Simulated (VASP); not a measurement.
## Au (Gold): pressure against volume, fitted and tested on a withheld row

The database entry behind the starting cell differs from later determinations by our own check (0.1 to 0.3 % short, probably kX units), so it need not match the best structure at ambient conditions.

System: Au (Gold), 1 Au in the cell, space group Fm-3m. From the study “Au (Gold): structure and properties in VASP”.

Method: PBE with D3(BJ); plane waves and PAW (Au) (VASP 6.6.1). Settings shared by all rows: PAW datasets (Au), PAW release PBE 64, 11×11×11 k-mesh, ENCUT 400 eV, ISMEAR 1, SIGMA 0.2 eV. The k-sampling is coarse for a metal, so the Fermi level, pressures and the shape of the cell carry errors. All values are for a static lattice at zero temperature.

Each row is one run; the cell is scaled evenly and the fractional positions agree within 0.0002.

The table, with one value held back:

```csv
volume (Å³/atom),pressure (GPa)
16.196,12.15
16.541,7.56
16.886,3.54
17.23,?
17.575,-3.06
17.919,-5.76
18.264,-8.11
```

**Question.** What pressure should the row at volume = 17.23 Å³/atom hold? Fit a suitable law to the other rows.

**Law.** The bulk modulus is B = −dP/d ln V, and it changes with volume, so the pressure is fitted as a parabola in u = ln(V/17.23). In symbols, P = c0 + c1 u + c2 u², with pressure in GPa.

**Fit.** Least squares on 6 rows gives c0 = 0.018629, c1 = -166.414 and c2 = 470.613.

| volume (Å³/atom) | u | computed | fit | computed − fit |
| --- | --- | --- | --- | --- |
| 16.196 | -0.061888 | 12.15 | 12.120 | 0.030 |
| 16.541 | -0.04081 | 7.56 | 7.594 | -0.034 |
| 16.886 | -0.020167 | 3.54 | 3.566 | -0.026 |
| 17.575 | 0.019825 | -3.06 | -3.096 | 0.036 |
| 17.919 | 0.03921 | -5.76 | -5.783 | 0.023 |
| 18.264 | 0.05828 | -8.11 | -8.081 | -0.029 |

At V = 17.23, where u = 0, the slope gives B = −dP/d ln V = 166 GPa. The fit crosses zero pressure at u = 1.1e-4, V = 17.23 Å³/atom.

**Prediction.** At volume = 17.23 Å³/atom, u = 0, so the law predicts 0.019 GPa. The computed value is 0.02 GPa, within one unit of its last digit of the prediction. The row lies between fitted rows, so this is an interpolation. The miss is of the size of the rounding of the printed values.

Measured cost of this study's runs, whether or not they are used above (VASP, SCF, PBE+D3(BJ), Au, 1 atom, k-mesh 11×11×11, cutoff 400 eV): 5 runs, 5.6 to 7.2 s each, on 2 MPI ranks of AMD EPYC 7R43 (Zen 3), shared host.

[Lines on the potential files, build, host, timing and source positions are cut from VASP's logs without a mark.]

[Logs are printed without paths, hosts, clocks, repeated set-up lines and the standing remarks that a program may print on its own settings, such as how far it seeks lower states.]

[Hosts, paths, dates, database ids (printed as entryN), source tags and the programs' standing remarks are cut or masked in the printed files.]

[A measured line is paired with the nearest computed mode of its activity, which favours agreement.]

[In band tables of VASP the shares of atoms and orbitals are scaled to a sum of 1 inside the atoms' spheres.]
